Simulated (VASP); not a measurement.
# VOs (P-6m2) in VASP: notebook

VOs is run at these levels: PBEsol; tasks: single point.

All numbers are computed with VASP 6.6.1; they aren't measurements. Logs are shortened: lines on timing, memory, paths and dates and some standing lists are left out, and cuts for length are marked.

**1. The cell of the first run**

Symmetry: P-6m2, No. 187, hexagonal system. The conventional cell has a = 2.763 Å, b = 2.763 Å, c = 4.258 Å, α = 90.00°, β = 90.00°, γ = 120.00°. Within 3.5 Å of V (site symmetry -6m2) lie 6 Os at 2.66 Å and 6 V at 2.76 Å. Within 3.5 Å of Os (site symmetry -6m2) lie 6 V at 2.66 Å and 6 Os at 2.76 Å.

**2. Single point, PBEsol, collinear spin, ferromagnetic start**

File INCAR:

```
PREC = Accurate
ENCUT = 600
EDIFF = 1E-6
ISMEAR = -1
SIGMA = 0.1
LREAL = False
LASPH = True
NELM = 200
ALGO = Normal
ISIF = 2
LWAVE = False
LCHARG = True
ISPIN = 2
MAGMOM = 1.01 0.06
LORBIT = 11
NUPDOWN = 1.2
LMAXMIX = 4
GGA = PS
LELF = True
LVHAR = True
NBANDS = 22
GGA_COMPAT = False
```

File KPOINTS:

```
regular mesh
0
Gamma
  14 14 8
```

File POSCAR:

```
VOs
1.0
    2.7634120000      0.0000000000      0.0000000000
   -1.3817060000      2.3931850000      0.0000000000
    0.0000000000      0.0000000000      4.2580210000
V Os
1 1
Direct
    0.6666666667      0.3333333333      0.0000000000
    0.0000000000      0.0000000000      0.5000000000
```

Potentials or basis: VASP PAW PBE potentials, release 64 (V_sv, Os).

On the command line:

```
cat potpaw_PBE.64/V_sv/POTCAR potpaw_PBE.64/Os/POTCAR > POTCAR
mpirun -np 1 vasp_std > vasp.out
```

OUTCAR:

```text
PREC = Accurate
   ENCUT = 600
   EDIFF = 1E-6
   ISMEAR = -1
   LREAL = False
   LASPH = True
   NELM = 200
   ISIF = 2
   ISPIN = 2
   LORBIT = 11
   NUPDOWN = 1.2
   GGA = PS

 ion  position               nearest neighbor table
   1  0.667  0.333  0.000-   2 2.66   2 2.66   2 2.66   2 2.66   2 2.66   2 2.66
   2  0.000  0.000  0.500-   1 2.66   1 2.66   1 2.66   1 2.66   1 2.66   1 2.66

  LATTYP: Found a hexagonal cell.
 ALAT       =     2.7634120000
 C/A-ratio  =     1.5408563761

  Lattice vectors:

 A1 = (   2.7634120000,   0.0000000000,   0.0000000000)
 A2 = (  -1.3817060000,   2.3931850000,   0.0000000000)
 A3 = (   0.0000000000,   0.0000000000,   4.2580210000)

Analysis of symmetry for initial positions (statically):
=====================================================================
 Subroutine PRICEL returns:
 Original cell was already a primitive cell.

 Routine SETGRP: Setting up the symmetry group for a
 hexagonal supercell.

 Subroutine GETGRP returns: Found 12 space group operations
 (whereof 12 operations were pure point group operations)
 out of a pool of 24 trial point group operations.

The static configuration has the point symmetry D_3h.

Analysis of symmetry for dynamics (positions and initial velocities):
=====================================================================
 Subroutine PRICEL returns:
 Original cell was already a primitive cell.

 Routine SETGRP: Setting up the symmetry group for a
 hexagonal supercell.

 Subroutine GETGRP returns: Found 12 space group operations
 (whereof 12 operations were pure point group operations)
 out of a pool of 24 trial point group operations.

The dynamic configuration has the point symmetry D_3h.

Analysis of structural, dynamic, and magnetic symmetry:
=====================================================================
 Subroutine PRICEL returns:
 Original cell was already a primitive cell.

 Routine SETGRP: Setting up the symmetry group for a
 hexagonal supercell.

 Subroutine GETGRP returns: Found 12 space group operations
 (whereof 12 operations were pure point group operations)
 out of a pool of 24 trial point group operations.

The overall configuration has the point symmetry D_3h.

 Subroutine INISYM returns: Found 12 space group operations
 (whereof 12 operations are pure point group operations),
 and found     1 'primitive' translations

----------------------------------------------------------------------------------------

                                     Primitive cell

  volume of cell :      28.1598

  direct lattice vectors                    reciprocal lattice vectors
     2.763412000  0.000000000  0.000000000     0.361871484  0.208926598  0.000000000
    -1.381706000  2.393185000  0.000000000     0.000000000  0.417853196  0.000000000
     0.000000000  0.000000000  4.258021000     0.000000000  0.000000000  0.234850885

  length of vectors
     2.763412000  2.763412006  4.258021000     0.417853197  0.417853196  0.234850885

  position of ions in fractional coordinates (direct lattice)
     0.666666667  0.333333333  0.000000000
     0.000000000  0.000000000  0.500000000

  ion indices of the primitive-cell ions
   primitive index   ion index
                 1           1
                 2           2

----------------------------------------------------------------------------------------

 KPOINTS: regular mesh

Automatic generation of k-mesh.
 Grid dimensions read from file:
 generate k-points for:   14   14    8

 Generating k-lattice:

  Cartesian coordinates                     Fractional coordinates (reciprocal lattice)
     0.025847963  0.014923328  0.000000000     0.071428571 -0.000000000  0.000000000
     0.000000000  0.029846657  0.000000000     0.000000000  0.071428571  0.000000000
     0.000000000  0.000000000  0.029356361     0.000000000  0.000000000  0.125000000

  Length of vectors
     0.029846657  0.029846657  0.029356361

  Shift w.r.t. Gamma in fractional coordinates (k-lattice)
     0.000000000  0.000000000  0.000000000

 Subroutine IBZKPT returns following result:
 ===========================================

 Found    120 irreducible k-points:

 Following reciprocal coordinates:
            Coordinates               Weight
  0.000000  0.000000  0.000000      1.000000
  0.071429 -0.000000  0.000000      6.000000
  0.142857 -0.000000  0.000000      6.000000
  0.214286  0.000000  0.000000      6.000000
  0.285714 -0.000000  0.000000      6.000000
  0.357143  0.000000  0.000000      6.000000
[... 16 lines left out ...]
  0.285714  0.285714  0.000000      6.000000
  0.357143  0.285714  0.000000      6.000000
 [... further k-points ...]
   k-points           NKPTS =    120   k-points in BZ     NKDIM =    120   number of bands    NBANDS=     22
   number of dos      NEDOS =    301   number of ions     NIONS =      2
   total plane-waves  NPLWV =  20736
   dimension x,y,z NGX =    24 NGY =   24 NGZ =   36
   dimension x,y,z NGXF=    48 NGYF=   48 NGZF=   72
   ions per type =               1   1
   NGX,Y,Z   is equivalent  to a cutoff of  14.44, 14.44, 14.06 a.u.
   NGXF,Y,Z  is equivalent  to a cutoff of  28.88, 28.88, 28.11 a.u.
 SYSTEM =  unknown system
   PREC   = accura    normal or accurate (medium, high low for compatibility)
   ISTART =      0    job   : 0-new  1-cont  2-samecut
   ICHARG =      2    charge: 1-file 2-atom 10-const
   ISPIN  =      2    spin polarized calculation?
   LNONCOLLINEAR =      F non collinear calculations
   LSORBIT =      F    spin-orbit coupling
   LASPH  =      T    aspherical Exc in radial PAW
   ENCUT  =  600.0 eV  44.10 Ry    6.64 a.u.   5.52  5.52  8.50*2*pi/ulx,y,z
   NELM   =    200;   NELMIN=  2; NELMDL= -5     # of ELM steps
   EDIFF  = 0.1E-05   stopping-criterion for ELM
   LREAL  =      F    real-space projection
   EDIFFG = 0.1E-04   stopping-criterion for IOM
   NSW    =      0    number of steps for IOM
   IBRION =     -1    ionic relax: 0-MD 1-quasi-New 2-CG
   NFREE  =      0    steps in history (QN), initial steepest desc. (CG)
   ISIF   =      2    stress and relaxation
   ISYM   =      2    0-nonsym 1-usesym 2-fastsym
   POTIM  = 0.5000    time-step for ionic-motion
   TEBEG  =    0.0;   TEEND  =   0.0 temperature during run
   PSTRESS=    0.0 pullay stress
   NELECT =      21.0000    total number of electrons
   NUPDOWN=       1.2000    fix difference up-down
   EMIN   =  10.00;   EMAX   =-10.00  energy-range for DOS
   EFERMI =   0.00;   METHOD = LEGACY
   ISMEAR =    -1;   SIGMA  =   0.10  broadening in eV -4-tet -1-fermi 0-gaus
   EFERMI_NEDOS =   21; number of points for ismear=-14 and -15
   IALGO  =     38    algorithm
   IMIX   =      4    mixing-type and parameters
     AMIX     =   0.40;   BMIX     =  1.00
     AMIX_MAG =   1.60;   BMIX_MAG =  1.00
  volume/ion in A,a.u.               =      14.08        95.02
  Fermi-wavevector in a.u.,A,eV,Ry     =   1.484584  2.805456 29.987088  2.203989
  Thomas-Fermi vector in A             =   2.598102
   LORBIT       =     11    0 simple, 1 ext, 2 COOP (PROOUT), +10 PAW based schemes
   GGA     = PS    functional components
   LHFCALC =     F    Hartree Fock is set to
   AEXX    =    0.0000 exact exchange contribution
   IVDW    =     0    specifies the selected vdW correction
   LEPSILON=     F    determine dielectric tensor
   LRPA    =     F    only Hartree local field effects (RPA)
 spin polarized calculation
  energy-cutoff  :      600.00
  volume of cell :       28.16
 maximum number of plane-waves:       968
 NGX is ok and might be reduce to    24
   NGX = 11   NGY = 11   NGZ = 17

 number of electron      20.9999999 magnetization       1.1999884

 Free energy of the ion-electron system (eV)
  ---------------------------------------------------
  ext. energy  EPLUGINS =         0.00000000
  ---------------------------------------------------
  free energy    TOTEN  =       -21.83992187 eV

  energy without entropy =      -21.76078781  energy(sigma->0) =      -21.80035484

 E-fermi :   8.9466     XC(G=0): -13.4553

 val. band max:        9.1403326106   @ k =   0.2857   0.2143   0.5000
 cond. band min:       8.9467347669   @ k =   0.3571   0.2857   0.1250
 fundamental gap:     -0.1935978438
 Fermi energy:         9.1432669424

 spin component 1

 k-point     1 :       0.0000    0.0000    0.0000
  band No.  band energies     occupation
      1     -55.1853      1.00000
      2     -29.1264      1.00000
      3     -28.8648      1.00000
      4     -28.8648      1.00000
      5      -0.0366      1.00000
      6       3.4859      1.00000
[... 14 lines left out ...]
     21      30.4737      0.00000
     22      30.4737      0.00000

 k-point     2 :       0.0714   -0.0000    0.0000
  band No.  band energies     occupation
      1     -55.1811      1.00000
      2     -29.1234      1.00000
      3     -28.8907      1.00000
      4     -28.8707      1.00000
      5       0.1592      1.00000
      6       3.6205      1.00000
[... 542 lines left out ...]
 k-point    24 :       0.3571    0.2857    0.0000
  band No.  band energies     occupation
      1     -55.0906      1.00000
      2     -29.2560      1.00000
      3     -29.1775      1.00000
      4     -29.0582      1.00000
      5       4.5816      1.00000
      6       4.9745      1.00000
[... 14 lines left out ...]
     21      24.7055      0.00000
     22      25.3326      0.00000

 [... further k-points ...]

 spin component 2

 k-point     1 :       0.0000    0.0000    0.0000
  band No.  band energies     occupation
      1     -54.2977      1.00000
      2     -28.3064      1.00000
      3     -27.9511      1.00000
      4     -27.9511      1.00000
      5       0.2034      1.00000
      6       3.8204      1.00000
[... 14 lines left out ...]
     21      30.8495      0.00000
     22      30.8495      0.00000

 k-point     2 :       0.0714   -0.0000    0.0000
  band No.  band energies     occupation
      1     -54.2935      1.00000
      2     -28.3034      1.00000
      3     -27.9772      1.00000
      4     -27.9570      1.00000
      5       0.4016      1.00000
      6       3.9486      1.00000
[... 542 lines left out ...]
 k-point    24 :       0.3571    0.2857    0.0000
  band No.  band energies     occupation
      1     -54.2028      1.00000
      2     -28.3453      1.00000
      3     -28.2655      1.00000
      4     -28.2371      1.00000
      5       4.8319      1.00000
      6       5.1826      1.00000
[... 14 lines left out ...]
     21      25.0088      0.00000
     22      25.6785      0.00000

 [... further k-points ...]
[... 5 lines left out ...]
  --------------------------------------------------------------------------------------
  -------------------------------------------------------------------------------------
  Total       -1.2888583     -1.2888583     -1.6053825     -0.0000000      0.0000000      0.0000000
  in kB      -73.3307343    -73.3307348    -91.3396626     -0.0000000      0.0000000      0.0000000
  external PRESSURE =     -79.3337106 kB  Pullay stress =       0.0000000 kB

 VOLUME and BASIS-vectors are now :
 -----------------------------------------------------------------------------
  energy-cutoff  :      600.00
  volume of cell :       28.16
      direct lattice vectors                 reciprocal lattice vectors
     2.763412000  0.000000000  0.000000000     0.361871484  0.208926598  0.000000000
    -1.381706000  2.393185000  0.000000000     0.000000000  0.417853196  0.000000000
     0.000000000  0.000000000  4.258021000     0.000000000  0.000000000  0.234850885

 POSITION                                       TOTAL-FORCE (eV/Angst)
 -----------------------------------------------------------------------------------
      1.38171      0.79773      0.00000        -0.000000     -0.000000      0.000000
      0.00000      0.00000      2.12901         0.000000      0.000000      0.000000
 -----------------------------------------------------------------------------------
    total drift:                               -0.000000      0.000000      0.000000

  FREE ENERGIE OF THE ION-ELECTRON SYSTEM (eV)
  ---------------------------------------------------
  free  energy   TOTEN  =       -21.8399218749 eV

  energy  without entropy=      -21.7607878110  energy(sigma->0) =      -21.80035484

 total charge

# of ion       s       p       d       tot
------------------------------------------
    1        2.320   6.238   3.052  11.610
    2        0.684   0.664   6.041   7.389
--------------------------------------------------
tot          3.004   6.902   9.093  18.999

 magnetization (x)

# of ion       s       p       d       tot
------------------------------------------
    1        0.013   0.038   0.903   0.955
    2       -0.002   0.053   0.032   0.083
--------------------------------------------------
tot          0.012   0.091   0.935   1.038
```

Wall time 3.8 min (1 thread of Intel Xeon 8259CL, shared host); peak memory 0.28 GiB.

Results:

| Quantity | Value |
| --- | --- |
| Free energy | -21.8399 eV |
| Pressure | -7.9 GPa |
| Net moment | 1.20 μB per cell |
| Site moments | V +0.95; Os +0.08 μB |
| Valence electrons inside the program's atomic spheres | V 11.61; Os 7.39 |

Caveat: the PAW data sets were made with another functional, which shifts forces and pressure a little; spin-orbit coupling is left out, which moves the levels of the heavy elements; the total moment is fixed, so each spin has its own Fermi level.

[end of part 1 of 2]
